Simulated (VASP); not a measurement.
# Native point defects of TlS, part 5 of 6

Wanted: a map of the native defects of TlS, all in one supercell and at one level. The start is a cell from a database of measured crystal structures.

VASP 6.6.1, plane waves and PAW; the level of theory is named at each step.

So far, formation energy of the neutral defect (eV): step 7 (this defect's formation energies, 31 atoms, defect vacancy …) 1.30.

The database entry behind the starting cell is an old determination (1949), so it need not match the best structure at ambient conditions.

**8. The defect cell, 31 atoms, defect S vacancy**

This step: PBEsol; plane waves and PAW (Tl, S) (VASP 6.6.1).

System of this step: Tl16S15. The cell holds 31 atoms: 16 Tl and 15 S. Its edges and angles: a = 7.684 Å, b = 7.684 Å, c = 13.730 Å, α = 90.0°, β = 90.0°, γ = 90.0°. It derives from TlS. Nearest the centre at fractional (0.182, 0.318, 0.250): Tl11 at 2.61 Å, Tl13 at 2.61 Å, Tl4 at 3.30 Å, Tl7 at 3.30 Å, Tl5 at 3.30 Å, Tl1 at 3.30 Å, S25 at 3.74 Å, S24 at 3.74 Å.

Input file INCAR:

```
SYSTEM = Tl16S15
PREC = Normal
ENCUT = 300
EDIFF = 1E-05
NELM = 120
ISMEAR = 1
SIGMA = 0.2
LREAL = Auto
ALGO = Fast
GGA = PS
LORBIT = 11
LWAVE = False
LCHARG = .TRUE.
KPAR = 4
NCORE = 2
IBRION = 2
NSW = 50
ISIF = 2
EDIFFG = -0.03
POTIM = 0.4
MAXMIX = 40
ISYM = 2
```

Input file POSCAR:

```
Tl16S15
1.0
    7.6839636396      0.0000000000      0.0000000000
    0.0000000000      7.6839636396      0.0000000000
    0.0000000000      0.0000000000     13.7301027604
Tl S
16 15
Direct
    0.0000000000      0.0000000000      0.3750000000
    0.0000000000      0.0000000000      0.8750000000
    0.5000000000      0.5000000000      0.6250000000
    0.5000000000      0.5000000000      0.1250000000
    0.0000000000      0.0000000000      0.1250000000
    0.0000000000      0.0000000000      0.6250000000
    0.5000000000      0.5000000000      0.3750000000
    0.5000000000      0.5000000000      0.8750000000
    0.5000000000      0.0000000000      0.1250000000
    0.5000000000      0.0000000000      0.6250000000
    0.0000000000      0.5000000000      0.3750000000
    0.0000000000      0.5000000000      0.8750000000
    0.0000000000      0.5000000000      0.1250000000
    0.0000000000      0.5000000000      0.6250000000
    0.5000000000      0.0000000000      0.3750000000
    0.5000000000      0.0000000000      0.8750000000
    0.1815557600      0.3184442400      0.7500000000
    0.6815557600      0.8184442400      0.5000000000
    0.6815557600      0.8184442400      0.0000000000
    0.3184442400      0.8184442400      0.2500000000
    0.3184442400      0.8184442400      0.7500000000
    0.8184442400      0.3184442400      0.5000000000
    0.8184442400      0.3184442400      0.0000000000
    0.3184442400      0.1815557600      0.0000000000
    0.3184442400      0.1815557600      0.5000000000
    0.8184442400      0.6815557600      0.2500000000
    0.8184442400      0.6815557600      0.7500000000
    0.1815557600      0.6815557600      0.0000000000
    0.1815557600      0.6815557600      0.5000000000
    0.6815557600      0.1815557600      0.2500000000
    0.6815557600      0.1815557600      0.7500000000
```

Input file KPOINTS:

```
Automatic mesh
0
Monkhorst-Pack
3 3 2
0 0 0
```

PAW data sets: Tl and S (PBE family, release 64).

Started as:

```bash
$ mpirun -np 8 vasp_std
```

Output:

```text
[... set-up lines as in an earlier step ...]
 entering main loop
       N       E                     dE             d eps       ncg     rms          rms(c)
DAV:   1     0.103066848660E+04    0.10307E+04   -0.30523E+04   680   0.828E+02
DAV:   2     0.632831961566E+02   -0.96739E+03   -0.93985E+03   848   0.195E+02
DAV:   3    -0.111569765076E+03   -0.17485E+03   -0.17241E+03  1006   0.984E+01
DAV:   4    -0.117105060105E+03   -0.55353E+01   -0.54547E+01   928   0.203E+01
DAV:   5    -0.117350964926E+03   -0.24590E+00   -0.24558E+00  1016   0.366E+00    0.157E+01
RMM:   6    -0.112424147506E+03    0.49268E+01   -0.10074E+01   758   0.596E+00    0.955E+00
RMM:   7    -0.112346867159E+03    0.77280E-01   -0.87910E+00   767   0.500E+00    0.458E+00
RMM:   8    -0.112300819844E+03    0.46047E-01   -0.31538E+00   700   0.384E+00    0.169E+00
RMM:   9    -0.112144010439E+03    0.15681E+00   -0.38345E-01   689   0.186E+00    0.547E-01
RMM:  10    -0.112161398857E+03   -0.17388E-01   -0.27970E-01   773   0.899E-01    0.273E-01
RMM:  11    -0.112164910076E+03   -0.35112E-02   -0.32742E-02   922   0.393E-01    0.311E-01
RMM:  12    -0.112164202370E+03    0.70771E-03   -0.27506E-03   823   0.116E-01    0.271E-01
RMM:  13    -0.112162894957E+03    0.13074E-02   -0.32468E-03   758   0.124E-01    0.319E-01
RMM:  14    -0.112163172796E+03   -0.27784E-03   -0.49779E-04   733   0.567E-02    0.262E-01
RMM:  15    -0.112163172814E+03   -0.18790E-07   -0.11377E-04   709   0.269E-02    0.252E-01
RMM:  16    -0.112163112809E+03    0.60005E-04   -0.31433E-05   449   0.161E-02    0.203E-01
RMM:  17    -0.112162972150E+03    0.14066E-03   -0.11522E-04   687   0.256E-02    0.121E-01
RMM:  18    -0.112162889348E+03    0.82802E-04   -0.15338E-04   761   0.266E-02    0.908E-02
RMM:  19    -0.112162890840E+03   -0.14918E-05   -0.14104E-05   398   0.112E-02
   1 F= -.11216289E+03 E0= -.11216286E+03  d E =-.112163E+03
 curvature:   0.00 expect dE= 0.000E+00 dE for cont linesearch  0.000E+00
 trial: gam= 0.00000 g(F)=  0.193E+00 g(S)=  0.000E+00 ort = 0.000E+00 (trialstep = 0.100E+01)
 search vector abs. value=  0.193E+00
 bond charge predicted
       N       E                     dE             d eps       ncg     rms          rms(c)
DAV:   1    -0.112294886974E+03   -0.13200E+00   -0.44102E+00   736   0.515E+00    0.117E+00
RMM:   2    -0.112375438453E+03   -0.80551E-01   -0.50327E-01   702   0.204E+00    0.242E+00
RMM:   3    -0.112342618154E+03    0.32820E-01   -0.15599E-01   790   0.110E+00    0.117E+00
RMM:   4    -0.112337503405E+03    0.51147E-02   -0.35305E-02   800   0.494E-01    0.669E-01
RMM:   5    -0.112336436144E+03    0.10673E-02   -0.67747E-03   887   0.214E-01    0.513E-01
RMM:   6    -0.112333810496E+03    0.26256E-02   -0.79002E-03   773   0.169E-01    0.352E-01
RMM:   7    -0.112337306244E+03   -0.34957E-02   -0.23202E-02   893   0.263E-01    0.564E-01
RMM:   8    -0.112335714447E+03    0.15918E-02   -0.14135E-03   680   0.997E-02    0.496E-01
RMM:   9    -0.112335121588E+03    0.59286E-03   -0.12704E-03   695   0.793E-02    0.533E-01
RMM:  10    -0.112335827576E+03   -0.70599E-03   -0.30938E-04   710   0.498E-02    0.569E-01
RMM:  11    -0.112334347562E+03    0.14800E-02   -0.30008E-03  1018   0.971E-02    0.431E-01
RMM:  12    -0.112334473255E+03   -0.12569E-03   -0.11411E-03   851   0.617E-02    0.397E-01
RMM:  13    -0.112334623519E+03   -0.15026E-03   -0.13272E-04   735   0.276E-02    0.410E-01
RMM:  14    -0.112334502087E+03    0.12143E-03   -0.36335E-04   852   0.334E-02    0.336E-01
RMM:  15    -0.112334494012E+03    0.80749E-05   -0.24855E-04   828   0.286E-02    0.317E-01
RMM:  16    -0.112334223383E+03    0.27063E-03   -0.62329E-05   631   0.194E-02    0.281E-01
RMM:  17    -0.112333925621E+03    0.29776E-03   -0.17824E-04   792   0.243E-02    0.241E-01
RMM:  18    -0.112333892055E+03    0.33566E-04   -0.36299E-05   482   0.139E-02    0.242E-01
RMM:  19    -0.112333684016E+03    0.20804E-03   -0.10718E-04   676   0.194E-02    0.210E-01
RMM:  20    -0.112333564290E+03    0.11973E-03   -0.70452E-05   576   0.170E-02    0.192E-01
RMM:  21    -0.112333253243E+03    0.31105E-03   -0.51248E-04  1026   0.392E-02    0.109E-01
RMM:  22    -0.112333173711E+03    0.79532E-04   -0.10269E-04   718   0.204E-02    0.697E-02
RMM:  23    -0.112333140922E+03    0.32788E-04   -0.65721E-05   606   0.172E-02    0.470E-02
RMM:  24    -0.112333121855E+03    0.19067E-04   -0.93519E-05   654   0.187E-02    0.196E-02
RMM:  25    -0.112333121792E+03    0.63710E-07   -0.36776E-05   461   0.137E-02
   2 F= -.11233312E+03 E0= -.11233621E+03  d E =-.170231E+00
[... from here on, the cycles between the ionic steps are left out ...]
   3 F= -.11254829E+03 E0= -.11256070E+03  d E =-.385400E+00
   4 F= -.11258701E+03 E0= -.11259855E+03  d E =-.387146E-01
   5 F= -.11261140E+03 E0= -.11262003E+03  d E =-.631090E-01
   6 F= -.11264233E+03 E0= -.11265105E+03  d E =-.309255E-01
   7 F= -.11269836E+03 E0= -.11270642E+03  d E =-.869566E-01
   8 F= -.11266019E+03 E0= -.11266674E+03  d E =-.487903E-01
   9 F= -.11270838E+03 E0= -.11271574E+03  d E =-.969845E-01
  10 F= -.11272523E+03 E0= -.11273223E+03  d E =-.168480E-01
  11 F= -.11272794E+03 E0= -.11273369E+03  d E =-.195516E-01
  12 F= -.11272983E+03 E0= -.11273612E+03  d E =-.214411E-01
  13 F= -.11273658E+03 E0= -.11274244E+03  d E =-.675864E-02
  14 F= -.11273806E+03 E0= -.11274354E+03  d E =-.823277E-02
  15 F= -.11274428E+03 E0= -.11274969E+03  d E =-.621849E-02
  16 F= -.11274856E+03 E0= -.11275387E+03  d E =-.104998E-01
  17 F= -.11275350E+03 E0= -.11275876E+03  d E =-.494068E-02
  18 F= -.11275514E+03 E0= -.11276039E+03  d E =-.657677E-02
  19 F= -.11275746E+03 E0= -.11276274E+03  d E =-.232202E-02
  20 F= -.11275800E+03 E0= -.11276332E+03  d E =-.286500E-02
  21 F= -.11276057E+03 E0= -.11276609E+03  d E =-.256932E-02
  22 F= -.11276261E+03 E0= -.11276836E+03  d E =-.460535E-02
  23 F= -.11276240E+03 E0= -.11276849E+03  d E =-.439843E-02
  24 F= -.11276316E+03 E0= -.11276909E+03  d E =-.516441E-02
  25 F= -.11276571E+03 E0= -.11277178E+03  d E =-.254214E-02
  26 F= -.11276735E+03 E0= -.11277355E+03  d E =-.418402E-02
  27 F= -.11276878E+03 E0= -.11277506E+03  d E =-.142688E-02
  28 F= -.11276888E+03 E0= -.11277518E+03  d E =-.153052E-02
  29 F= -.11276887E+03 E0= -.11277520E+03  d E =-.151756E-02
  30 F= -.11276891E+03 E0= -.11277522E+03  d E =-.155718E-02
  31 F= -.11276891E+03 E0= -.11277523E+03  d E =-.155746E-02
  32 F= -.11276891E+03 E0= -.11277523E+03  d E =-.156138E-02
  33 F= -.11276986E+03 E0= -.11277611E+03  d E =-.946289E-03
  34 F= -.11277013E+03 E0= -.11277634E+03  d E =-.122433E-02
  35 F= -.11277037E+03 E0= -.11277643E+03  d E =-.146074E-02
  36 F= -.11277026E+03 E0= -.11277641E+03  d E =-.134607E-02
 curvature:  -3.15 expect dE=-0.128E-02 dE for cont linesearch -0.104E-04
 trial: gam= 0.64392 g(F)=  0.407E-03 g(S)=  0.000E+00 ort = 0.757E-04 (trialstep = 0.294E+01)
 search vector abs. value=  0.122E-02
 bond charge predicted
       N       E                     dE             d eps       ncg     rms          rms(c)
DAV:   1    -0.112769688953E+03    0.56450E-03   -0.15904E-01   698   0.102E+00    0.239E-01
RMM:   2    -0.112771951951E+03   -0.22630E-02   -0.14636E-02   680   0.379E-01    0.423E-01
RMM:   3    -0.112770979129E+03    0.97282E-03   -0.57120E-03   804   0.207E-01    0.108E-01
RMM:   4    -0.112771121736E+03   -0.14261E-03   -0.14380E-03   936   0.970E-02    0.112E-01
RMM:   5    -0.112771091960E+03    0.29776E-04   -0.10032E-04   683   0.282E-02    0.111E-01
RMM:   6    -0.112771015202E+03    0.76759E-04   -0.18319E-04   688   0.294E-02    0.973E-02
RMM:   7    -0.112771010815E+03    0.43871E-05   -0.48886E-05   515   0.190E-02
  37 F= -.11277101E+03 E0= -.11277700E+03  d E =-.754844E-03
 trial-energy change:   -0.000755  1 .order   -0.000909   -0.001341   -0.000476
 step:   4.5579(harm=  4.5579)  dis= 0.00759  next Energy=  -112.771296 (dE=-0.104E-02)
 reached required accuracy - stopping structural energy minimisation
```

Wall time 5.7 min (8 MPI ranks of AMD EPYC 7R43, shared host); peak memory 1.8 GiB; 45 min of CPU time.

Parts of OUTCAR (step 8):

```text
   k-points           NKPTS =      4   k-points in BZ     NKDIM =      4   number of bands    NBANDS=     85

   NELECT =     138.0000    total number of electrons

 E-fermi :   3.3038

 k-point     1 :       0.0000    0.0000    0.2500
  band No.  band energies     occupation
    ...
     64       2.4001      2.00000
     65       2.4151      2.00000
     66       2.4400      2.00000
     67       2.7312      2.00039
     68       3.2198      1.64589
     69       3.4242      0.15833
     70       3.6423     -0.03778
     71       4.2262     -0.00000
     72       4.2717     -0.00000
     73       4.4015     -0.00000
    ...

  Total       -3.1400383     -3.1400383     -6.7303826     -0.1034855      0.0000000      0.0000000
  in kB       -6.2058480     -6.2058480    -13.3016632     -0.2045247      0.0000000      0.0000000
  external PRESSURE =      -8.5711198 kB  Pullay stress =       0.0000000 kB

 POSITION                                       TOTAL-FORCE (eV/Angst)
 -----------------------------------------------------------------------------------
      7.58042      7.45164      5.15713         0.004776     -0.004764     -0.002470
      7.67946      0.06262     12.02432        -0.004072      0.006453      0.004009
      3.77936      3.84649      8.57083        -0.006453      0.004072     -0.004009
      4.07430      3.94553      1.70793         0.004764     -0.004776      0.002470
      7.58042      7.45164      1.70793         0.004776     -0.004764      0.002470
      7.67946      0.06262      8.57083        -0.004072      0.006453     -0.004009
      4.07430      3.94553      5.15713         0.004764     -0.004776     -0.002470
      3.77936      3.84649     12.02432        -0.006453      0.004072      0.004009
      3.81785      0.02413      1.71251         0.010702     -0.010702     -0.022078
      3.81804      0.02394      8.58532        -0.007422      0.007422     -0.013960
      0.23041      3.61157      4.92957         0.003058     -0.003058      0.004067
      7.63137      3.89457     12.07860        -0.008325      0.008325      0.011909
      0.23041      3.61157      1.93548         0.003058     -0.003058     -0.004067
      7.63137      3.89457      8.51656        -0.008325      0.008325     -0.011909
      3.81785      0.02413      5.15254         0.010702     -0.010702      0.022078
      3.81804      0.02394     12.00983        -0.007422      0.007422      0.013960
      1.33013      2.51185     10.29758        -0.003086      0.003086     -0.000000
      5.21972      6.30622      6.86205         0.005067     -0.005067      0.023985
      5.21972      6.30622      0.00300         0.005067     -0.005067     -0.023985
      2.40500      6.33494      3.43253         0.007596     -0.001689     -0.000000
      2.42238      6.30201     10.29758         0.001630      0.015125     -0.000000
      6.28994      2.46295      6.79601         0.012472      0.002290      0.003656
      6.28994      2.46295      0.06904         0.012472      0.002290     -0.003656
      2.42039      1.42159      0.00592        -0.000429      0.000429     -0.003512
[...]
-----------------------------------------------------------------------------------
    total drift:                                0.046412     -0.046412      0.000000

  FREE ENERGIE OF THE ION-ELECTRON SYSTEM (eV)
  ---------------------------------------------------
  free  energy   TOTEN  =      -112.7710108148 eV

  energy  without entropy=     -112.7889719123  energy(sigma->0) =     -112.77699785

[... 5 parts as in an earlier step ...]

[... 10 further parts left out ...]
```

The run keeps the 4 symmetry operations of its start, so it cannot find a distortion of lower symmetry.

Relaxation path (22 of 37):

| step | energy less that of the first step (eV) | largest force (eV/Å) |
| --- | --- | --- |
| 1 | 0.0000 | 1.1116 |
| 3 | -0.3854 | 0.2518 |
| 4 | -0.4241 | 0.2373 |
| 6 | -0.4794 | 0.2530 |
| 8 | -0.4973 | 0.5033 |
| 10 | -0.5623 | 0.1210 |
| 11 | -0.5650 | 0.1880 |
| 13 | -0.5737 | 0.0756 |
| 15 | -0.5814 | 0.0775 |
| 16 | -0.5857 | 0.1164 |
| 18 | -0.5922 | 0.0806 |
| 20 | -0.5951 | 0.0818 |
| 22 | -0.5997 | 0.0467 |
| 23 | -0.5995 | 0.1004 |
| 25 | -0.6028 | 0.0482 |
| 27 | -0.6059 | 0.0319 |
| 28 | -0.6060 | 0.0395 |
| 30 | -0.6060 | 0.0437 |
| 32 | -0.6060 | 0.0453 |
| 34 | -0.6072 | 0.0337 |
| 35 | -0.6075 | 0.0517 |
| 37 | -0.6081 | 0.0268 |

The atoms that moved most (Å):

| atom | dx | dy | dz | length |
| --- | --- | --- | --- | --- |
| Tl11 | 0.230 | -0.230 | -0.219 | 0.393 |
| Tl13 | 0.230 | -0.230 | 0.219 | 0.393 |
| Tl1 | -0.104 | -0.232 | 0.008 | 0.254 |
| Tl4 | 0.232 | 0.104 | -0.008 | 0.254 |
| Tl7 | 0.232 | 0.104 | 0.008 | 0.254 |
| Tl5 | -0.104 | -0.232 | -0.008 | 0.254 |
| Tl14 | -0.053 | 0.053 | -0.065 | 0.099 |
| Tl12 | -0.053 | 0.053 | 0.065 | 0.099 |

The relaxed structure:

```cif
data_structure
_symmetry_space_group_name_H-M 'P 1'
_symmetry_Int_Tables_number 1
_cell_length_a 7.6840
_cell_length_b 7.6840
_cell_length_c 13.7301
_cell_angle_alpha 90.000
_cell_angle_beta 90.000
_cell_angle_gamma 90.000
_cell_volume 810.67
loop_
_atom_site_label
_atom_site_type_symbol
_atom_site_fract_x
_atom_site_fract_y
_atom_site_fract_z
_atom_site_occupancy
Tl1 Tl 0.98652 0.96977 0.37561 1
Tl2 Tl 0.99941 0.00815 0.87576 1
Tl3 Tl 0.49185 0.50059 0.62424 1
Tl4 Tl 0.53023 0.51348 0.12439 1
Tl5 Tl 0.98652 0.96977 0.12439 1
Tl6 Tl 0.99941 0.00815 0.62424 1
Tl7 Tl 0.53023 0.51348 0.37561 1
Tl8 Tl 0.49185 0.50059 0.87576 1
Tl9 Tl 0.49686 0.00314 0.12473 1
Tl10 Tl 0.49688 0.00312 0.62529 1
Tl11 Tl 0.02999 0.47001 0.35903 1
Tl12 Tl 0.99316 0.50684 0.87972 1
Tl13 Tl 0.02999 0.47001 0.14097 1
Tl14 Tl 0.99316 0.50684 0.62028 1
Tl15 Tl 0.49686 0.00314 0.37527 1
Tl16 Tl 0.49688 0.00312 0.87471 1
S17 S 0.17310 0.32690 0.75000 1
S18 S 0.67930 0.82070 0.49978 1
S19 S 0.67930 0.82070 0.00022 1
S20 S 0.31299 0.82444 0.25000 1
S21 S 0.31525 0.82015 0.75000 1
S22 S 0.81858 0.32053 0.49497 1
S23 S 0.81858 0.32053 0.00503 1
S24 S 0.31499 0.18501 0.00043 1
S25 S 0.31499 0.18501 0.49957 1
S26 S 0.81069 0.68931 0.25000 1
S27 S 0.81649 0.68351 0.75000 1
S28 S 0.17947 0.68142 0.00503 1
S29 S 0.17947 0.68142 0.49497 1
S30 S 0.67556 0.18701 0.25000 1
S31 S 0.67985 0.18475 0.75000 1
```

This step gave:

```yaml
electronic_cycles: 314
electrons: 138
free_energy_toten: -112.7710 eV
energy_at_zero_smearing: -112.7770 eV
fermi_energy: 3.304 eV
```

Valence density in the ac plane at fractional y = 0.318, through the centre, with atoms of S within 0.45 Å of it. It is the smooth field of the valence electrons, not physical close to the nuclei.

Ten even steps from '_' (0.0 e/Å³) to '@' (1.0 e/Å³), each cell a mean:
```
________..::----::..________::**@@%%@@**::
____________......____________::--==--::..
__________________________________________
__..........______________________________
..--**####++::__________........__________
::**@@++**@@++..________::--==--..________
..++@@%%%%@@==..________..::--::..________
..::==++==--..____________......__________
__________________________________________
________________________________........__
__________........__________..--**##**--..
..______..::----::..________--%%%%++%%##--
..______..::----::..________--%%@@**@@##--
____________......__________..--++**++--..
....______________________________........
....______________________________________
________________________....::..__________
______________________..::--==--..________
______________________..::----::..________
________________________........__________
....____________________________________..
..____________________________....::::....
__________........__________..==##%%##==::
..______..::----::..______..--@@%%--%%%%--
```
Columns run along a (7.7 Å), rows up along c (13.7 Å). Atoms in or near the plane, at fractional coordinates: S at (0.17, 0.75), S at (0.82, 0.49), S at (0.82, 0.01).

The run ended after 37 ionic steps, 0.608 eV below its first step, once the forces on the free atoms met EDIFFG = -0.03.

The 2 first neighbours (Tl) lie 2.61 Å from the site in the perfect crystal and 2.23 Å on average after the relaxation (-14.9 %).

**9. This defect's formation energies, 31 atoms, defect vacancy, element S**

This step: point defect, PBEsol; plane waves and PAW (VASP 6.6.1).

Derived from the runs above.

This step gave:

```yaml
formation_energy_of_the_neutral_defect: 0.7732 eV
```

Formation energy:

| formation energy (eV) | largest move (Å) |
| --- | --- |
| 0.7732 | 0.3927 |

E_f is E(defect cell) less E(perfect cell), corrected for the atoms exchanged with their references.

References, in eV an atom: S -4.351 (S8 molecule) and Tl -2.639 (crystal P6_3/mmc). They were run at the supercell's cutoff and functional, without U, and count both elements from their own phases.

The formation energy is 0.773 eV, and the largest move of an atom 0.39 Å.

(Part 5 of 6 ends here.)

[Lines on the potential files, build, host, timing and source positions are cut from VASP's logs without a mark.]

[Logs are printed without paths, hosts, clocks, repeated set-up lines and the standing remarks that a program may print on its own settings, such as how far it seeks lower states.]

[Hosts, paths, dates, database ids (printed as entryN), source tags and the programs' standing remarks are cut or masked in the printed files.]

[In band tables of VASP the shares of atoms and orbitals are scaled to a sum of 1 inside the atoms' spheres.]

[Runs that stopped without an error message from VASP are left out.]
